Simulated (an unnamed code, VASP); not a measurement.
# WSeS: VASP beside the unnamed code

One calculation is typed for both programs; each brings its own data sets. How far apart do they land? Of the first pair: The structure shown is the start of the unnamed-code relaxation below; VASP solves that cell, so the two are compared at the walk's first step.

Calculated with the unnamed code; plane waves, with VASP 6.6.1 beside it; RPBE.

### 1. Starting point

The cell holds 3 atoms: 1 W, 1 Se and 1 S. Cell: a = 3.273 Å, b = 3.273 Å, c = 30.288 Å, α = 90.0°, β = 90.0°, γ = 60.0°. As first built, before any earlier steps moved the atoms or strained the cell (in the runner's words): the S of the upper face replaced by Se in a single layer of WS2. Vacuum lies along c. The height across the vacuum is the one that the program set for its solve, not the one typed.

### 2. The unnamed code: relaxation, RPBE

The unnamed code runs on its default PAW (the set named soft_2) files.

The two programs are compared at the cell with which this relaxation starts, whose forces are those of its first step.

input.yaml reads:

```yaml
crystal:
  lattice:
    - [3.2726048412, 0.0, 0.0]
    - [1.6363024206, 2.834158929, 0.0]
    - [0.0, 0.0, 19.130357]
  atoms:
    - { symbol: W, position: [0.3333333333, 0.3333333333, 0.4989817] }
    - { symbol: Se, position: [0.0, 0.0, 0.58478563] }
    - { symbol: S, position: [0.0, 0.0, 0.41521437] }
  periodic: [true, true, false]
kpoints:
  mp_grid: { grid: [8, 8, 1] }
scf:
  occupations: { method: fermi_dirac, width: 0.05 }
hamiltonian:
  xc: rpbe
output:
  forces: true
  stress: true
relax:
  f_tol: 0.02
  max_steps: 50
  cell: {}
```

On the command line:

```console
$ dft run input.yaml --threads 1 --pin off --max-ram 4096MiB --backend cpu --events-out ev --progress --plain --runs-dir out
```

Numbers of over 12 decimals in the logs are rounded to 6 here.

The program printed:

```text
Warning: crystal.periodic: the lattice vector that does not repeat stood 0.000° off the slab's normal, 19.130 Å along it as the deck builds it. The run solves the slab on a vector along the normal, 30.288 Å long, with every atom where it was (on the deck's vector they left 15.89 Å outside them, and the widest stretch free of ions among them is 1.64 Å). A fractional position that the run reports is one of the run's ce [...]
crystal.periodic: the lattice vector that does not repeat stood 0.000° off the slab's normal, 19.130 Å along it as the deck builds it. The run solves the slab on a vector along the normal, 30.288 Å long, with every atom where it was (on the deck's vector they left 15.89 Å outside them, and the widest stretch free of ions among them is 1.64 Å). A fractional position that the run reports is one of the run's cell, which [...]
Engine: dft, aarch64-unknown-linux-gnu
Pseudopotentials: kind: paw
Pseudopotential: W, paw, valence charge 14, recommended cutoff 420 eV (normal), W.paw
Pseudopotential: Se, paw, valence charge 16, recommended cutoff 420 eV (normal), Se.paw
Pseudopotential: S, paw, valence charge 6, recommended cutoff 420 eV (normal), S.paw
Functional definition: RPBE
  parameter kappa = 0.804
  parameter beta = 0.066725
  exchange = rpbe_x(kappa = kappa, mu = beta*pi^2/3)
  correlation = pbe_c(beta = beta)
Crystal: 3 atoms, lattice volume = 280.923 Å³
Basis set: ecut = 420 eV, 5573 PW (Γ), exchange–correlation on 48×48×432 points (8 copies of the dense FFT grid, shifted against one another)
Bands: 22, of which v1, the nominal top of the filled ones, is band 18 counted from 1 (17 counted from 0)
Symmetry: 6 space group operations
Space group: P3m1 (ITA 156), of the structure as read, at distance tolerance 6.5e-5 Å
k-points: 10 of 64 (time reversal used)
Non-local potential: W, projectors of the file, l = 0: 3, l = 1: 2, l = 2: 2, l = 3: 1
Non-local potential: Se, projectors of the file, l = 0: 2, l = 1: 2, l = 2: 3, l = 3: 1
Non-local potential: S, projectors of the file, l = 0: 2, l = 1: 2, l = 2: 2
PAW form: soft (Blöchl's): semilocal exchange-correlation on the pseudo side does not see the compensation charge
PAW frozen core: W, regenerated for the run's functional, and the local potential with it (the file was generated under x = pbe(κ = 0.804, μ = 0.219515), c = pbe(β = 0.066725))
PAW frozen core: Se, regenerated for the run's functional, and the local potential with it (the file was generated under x = pbe(κ = 0.804, μ = 0.219515), c = pbe(β = 0.066725))
PAW frozen core: S, regenerated for the run's functional, and the local potential with it (the file was generated under x = pbe(κ = 0.804, μ = 0.219515), c = pbe(β = 0.066725))
PAW one-centre angular grid: W, 590 points (default); XC on 64 Gauss nodes
PAW one-centre angular grid: Se, 590 points (default); XC on 64 Gauss nodes
[...]
SCF iter   2: F=—  HF=-16780.235649 eV  |F-HF|=—  |Δ(HF+E_count)|=   2.60e-5  Δρ=5.83e-4  dr2=4.46e-3  ethr=1.01e-5  ⟨swp⟩=2.9  Hψ=355  notcnv=0
SCF iter   3: F=—  HF=-16780.235273 eV  |F-HF|=—  |Δ(HF+E_count)|=   3.75e-4  Δρ=3.92e-4  dr2=7.61e-4  ethr=1.01e-5  ⟨swp⟩=2.7  Hψ=288  notcnv=0
SCF iter   4: F=—  HF=-16780.235279 eV  |F-HF|=—  |Δ(HF+E_count)|=   6.25e-6  Δρ=2.26e-4  dr2=3.30e-4  ethr=2.11e-6  ⟨swp⟩=3.4  Hψ=347  notcnv=0
SCF iter   5: F=—  HF=-16780.235251 eV  |F-HF|=—  |Δ(HF+E_count)|=   2.79e-5  Δρ=6.14e-5  dr2=1.12e-5  ethr=9.17e-7  ⟨swp⟩=2.3  Hψ=297  notcnv=0
SCF iter   6: F=—  HF=-16780.235223 eV  |F-HF|=—  |Δ(HF+E_count)|=   2.89e-5  Δρ=1.74e-5  dr2=1.47e-6  ethr=3.10e-8  ⟨swp⟩=3.5  Hψ=507  notcnv=0
SCF iter   7: F=-16780.235223 eV  HF=-16780.235223 eV  |F-HF|=4.45e-8  |Δ(HF+E_count)|=   1.87e-7  Δρ=4.20e-6  dr2=5.49e-8  ethr=8.33e-10  ⟨swp⟩=6.0  Hψ=1195  notcnv=0
SCF 3 converged in 7 iterations: F = -16780.235223 eV  dr2 = 5.49e-8
relax step   3: F+E_penalty+E_count = -16780.23522274 eV  Δ(F+E_penalty+E_count) = -3.073e-2 eV  max|allowed force component| = 6.777e-2 eV/Å  Δτ_max = 0.0284 Å  P = -0.260 N/m  Ω = 282.561 Å³  energy of the carried Pulay correction = -6.016e-5 eV  fix = [c, alpha, beta]  reactions: c -0.000 N/m  (7 SCF iters, dr2 threshold 3.00e-7 eV, accepted)
[...]
relax step   4: F+E_penalty+E_count = -16780.23550377 eV  Δ(F+E_penalty+E_count) = -2.810e-4 eV  max|allowed force component| = 2.751e-2 eV/Å  Δτ_max = 0.0030 Å  P = +0.042 N/m  Ω = 281.472 Å³  energy of the carried Pulay correction = -2.019e-5 eV  fix = [c, alpha, beta]  reactions: c +0.000 N/m  (6 SCF iters, dr2 threshold 2.87e-7 eV, accepted)
[...]
relax step   5: F+E_penalty+E_count = -16780.23553836 eV  Δ(F+E_penalty+E_count) = -3.459e-5 eV  max|allowed force component| = 6.355e-3 eV/Å  Δτ_max = 0.0021 Å  P = +0.005 N/m  Ω = 281.779 Å³  energy of the carried Pulay correction = -3.148e-5 eV  fix = [c, alpha, beta]  reactions: c +0.000 N/m  (6 SCF iters, dr2 threshold 4.73e-8 eV, accepted)
[...]
relax step   6: F+E_penalty+E_count = -16780.23556452 eV  Δ(F+E_penalty+E_count) = -2.616e-5 eV  max|allowed force component| = 6.336e-3 eV/Å  Δτ_max = 0.0000 Å  P = +0.005 N/m  Ω = 281.779 Å³  fix = [c, alpha, beta]  reactions: c +0.000 N/m  stress off target by 4.69e-3 N/m on what of the cell is left free  SCF on the basis re-selected at this cell (its energy is not comparable with the rows above)  (8 SCF iters)
basis re-selected at this cell: Δ(F+E_penalty+E_count) = -2.616e-5 eV, ΔP = -0.000 N/m vs the last step (what re-selecting the basis moved, of the pressure what is left beyond the Pulay correction that the steps carried, after the strain that the cell walked since its last selection, with what the two solves' SCF thresholds leave and, on support functions, any second-order correction that the steps lacked; it is no m [...]
SCF converged after 8 iterations
Free energy (F): -16780.235565 eV
Harris-Foulkes:  -16780.235565 eV  (|F-HF|=1.50e-9)
Internal energy: -16780.235565 eV  (E = F + TS)
E sigma→0 (E₀):  -16780.235565 eV
Fermi energy:    -4.460839 eV
--- Per-component energies (eV) ---
  E_band       = -1139.165828
  E_kinetic    = 674.795143
  E_local      = -79891.315126  (includes V_loc(G=0)·N_el)
  E_nonlocal   = -569.359985
  E_hartree    = 39489.464184
  E_xc         = -468.848621
  E_vxc        = -424.000635  (∫ρ·V_xc dr)
  E_paw        = -11095.272228  (= ΣΔE_a)
  E_vpaw       = 91.787136  (= ΣTr[D̂ρ^β])
  E_aug_tail   = -0.000657  (compensation charges beyond the density's cutoff)
  E_ewald      = 35080.630465
  E_core_change = -0.328742  (= ΣΔE_core)
  E_smearing   = -0.000000  (= −TS)
  E_closure    = -0.000000  (closes the sum)
  Σ components = -16780.235565   (vs F -16780.235565, Δ=0.00e0)
--- Forces (eV/Å), atoms counted from 1 ---
  atom   1  W     -0.00000000     0.00000000    -0.00268459
  atom   2  Se     0.00000000    -0.00000000     0.00633620
  atom   3  S      0.00000000     0.00000000    -0.00365222
  max |Σ_I F_I| component: 6.10e-7 eV/Å
--- 2D stress c σ (N/m, compression-positive) ---
        0.004687       0.000000      -0.000000
        0.000000       0.004687      -0.000000
       -0.000000      -0.000000       0.000000
  P = ½ c Tr σ = 0.0047 N/m
--- Relaxed structure (5 steps of the walk, 5 accepted, 1 SCFs on fresh bases) ---
  F+E_penalty+E_count = -16780.23556452 eV   max|allowed force component| = 6.336e-3 eV/Å   (the final SCF, on the basis selected at the relaxed cell)
  cell:  # Å, volume = 281.7791 Å³
    - [3.277588, 0, 0]
    - [1.638794, 2.838475, 0]
    - [0, 0, 30.287917]
  atoms:
    - { symbol: W, position: [0.333333, 0.333333, 0.313661] }
    - { symbol: Se, position: [-5.122633586062538e-18, 1.953170136088153e-17, 0.370241] }
    - { symbol: S, position: [-5.428532873710377e-18, 1.953170136088153e-17, 0.262880] }
```

Wall time 30 s (1 thread of Arm Neoverse V2, shared host); peak memory 0.45 GiB.

### 3. VASP: single point, RPBE, start cell, pair 1

The same cell, functional, mesh and smearing now go to VASP, with its own data sets.

Lines of VASP's logs that name or quote its potential files are left out.

INCAR reads:

```
SYSTEM = WSeS
PREC = Accurate
ENCUT = 520
EDIFF = 1E-06
NELM = 120
ISMEAR = -1
SIGMA = 0.05
LREAL = .FALSE.
ALGO = Normal
GGA = RP
NBANDS = 15
LASPH = .TRUE.
LORBIT = 11
LWAVE = .FALSE.
LCHARG = .FALSE.
ISIF = 2
LDIPOL = .TRUE.
IDIPOL = 3
DIPOL = 0.5 0.5 0.316
LVHAR = .TRUE.
GGA_COMPAT = .FALSE.
EFERMI = MIDGAP
NELMDL = -8
```

POSCAR reads:

```
WSeS
1.0
    3.2726050000      0.0000000000      0.0000000000
    1.6363020000      2.8341590000      0.0000000000
    0.0000000000      0.0000000000     30.2879170000
W Se S
1 1 1
Direct
    0.3333331727      0.3333334509      0.3151652192
    0.0000000000      0.0000000000      0.3693604285
    0.0000000000      0.0000000000      0.2622563645
```

KPOINTS reads:

```
Automatic mesh
0
Gamma
8 8 1
0 0 0
```

The projector-augmented-wave data sets are W, Se and S (PBE family, release 64).

On the command line:

```console
$ mpirun -np 1 vasp_std
```

The program printed:

```text
[banner, memory and clock lines left out]
running    1 mpi-ranks, on    1 nodes
 distrk:  each k-point on    1 cores,    1 groups
 distr:  one band on    1 cores,    1 groups

 POSCAR found type information on POSCAR W SeS
 POSCAR found :  3 types and       3 ions
|                                                                             |
|               ----> ADVICE to this user running VASP <----                  |
|                                                                             |
|     You enforced a specific xc type in the INCAR file but a different       |
|     [... a line on the potential file left out ...]
|     I HOPE YOU KNOW WHAT YOU ARE DOING!                                     |
|                                                                             |

 LDA part: xc-table for (Slater+PW92), standard interpolation
 POSCAR, INCAR and KPOINTS ok, starting setup
 FFT: planning ... GRIDC
 FFT: planning ... GRID_SOFT
 FFT: planning ... GRID
 WAVECAR not read
 entering main loop
       N       E                     dE             d eps       ncg     rms          rms(c)
DAV:   1     0.137119884259E+03    0.13712E+03   -0.55892E+03   300   0.842E+02
DAV:   2    -0.364381499546E+01   -0.14076E+03   -0.12848E+03   513   0.149E+02
DAV:   3    -0.222718501752E+02   -0.18628E+02   -0.18497E+02   412   0.711E+01
DAV:   4    -0.226767358423E+02   -0.40489E+00   -0.40332E+00   400   0.130E+01
DAV:   5    -0.226848122864E+02   -0.80764E-02   -0.80737E-02   414   0.176E+00
DAV:   6    -0.226850948896E+02   -0.28260E-03   -0.28260E-03   392   0.342E-01
DAV:   7    -0.226851063631E+02   -0.11474E-04   -0.11473E-04   429   0.657E-02
DAV:   8    -0.226851068557E+02   -0.49261E-06   -0.49256E-06   381   0.131E-02    0.228E+01
DAV:   9    -0.216219354402E+02    0.10632E+01   -0.31309E+00   471   0.133E+01    0.962E+00
DAV:  10    -0.215033816735E+02    0.11855E+00   -0.13097E+00   391   0.891E+00    0.554E+00
DAV:  11    -0.214096535375E+02    0.93728E-01   -0.18420E-01   405   0.376E+00    0.494E-01
DAV:  12    -0.214083847003E+02    0.12688E-02   -0.29138E-02   426   0.116E+00    0.341E-01
DAV:  13    -0.214061081243E+02    0.22766E-02   -0.44763E-03   405   0.457E-01    0.153E-01
DAV:  14    -0.214055946807E+02    0.51344E-03   -0.39503E-04   398   0.153E-01    0.100E-01
[...]
DAV:  20    -0.214051423226E+02   -0.47345E-04   -0.35005E-06   389   0.871E-03    0.252E-03
DAV:  21    -0.214051610861E+02   -0.18763E-04   -0.58323E-07   369   0.294E-03    0.159E-03
DAV:  22    -0.214051830504E+02   -0.21964E-04   -0.68297E-07   315   0.283E-03    0.943E-04
DAV:  23    -0.214051917008E+02   -0.86504E-05   -0.30205E-07   347   0.197E-03    0.103E-03
DAV:  24    -0.214051948374E+02   -0.31365E-05   -0.11826E-07   304   0.108E-03    0.338E-04
DAV:  25    -0.214051977353E+02   -0.28980E-05   -0.72202E-08   311   0.849E-04    0.259E-04
DAV:  26    -0.214051992934E+02   -0.15581E-05   -0.39203E-08   325   0.572E-04    0.359E-04
DAV:  27    -0.214051993908E+02   -0.97379E-07   -0.27564E-09   318   0.248E-04
   1 F= -.21405199E+02 E0= -.21405199E+02  d E =-.100073E-08
```

(Continued in part 2 of 2.)

[Lines on the potential files, build, host, timing and source positions are cut from VASP's logs without a mark.]

[Logs are printed without paths, hosts, clocks, repeated set-up lines and the standing remarks that a program may print on its own settings, such as how far it seeks lower states.]

[Hosts, paths, dates, database ids (printed as entryN), source tags and the programs' standing remarks are cut or masked in the printed files.]

[VASP runs that did not converge can be left out without a line of their own.]
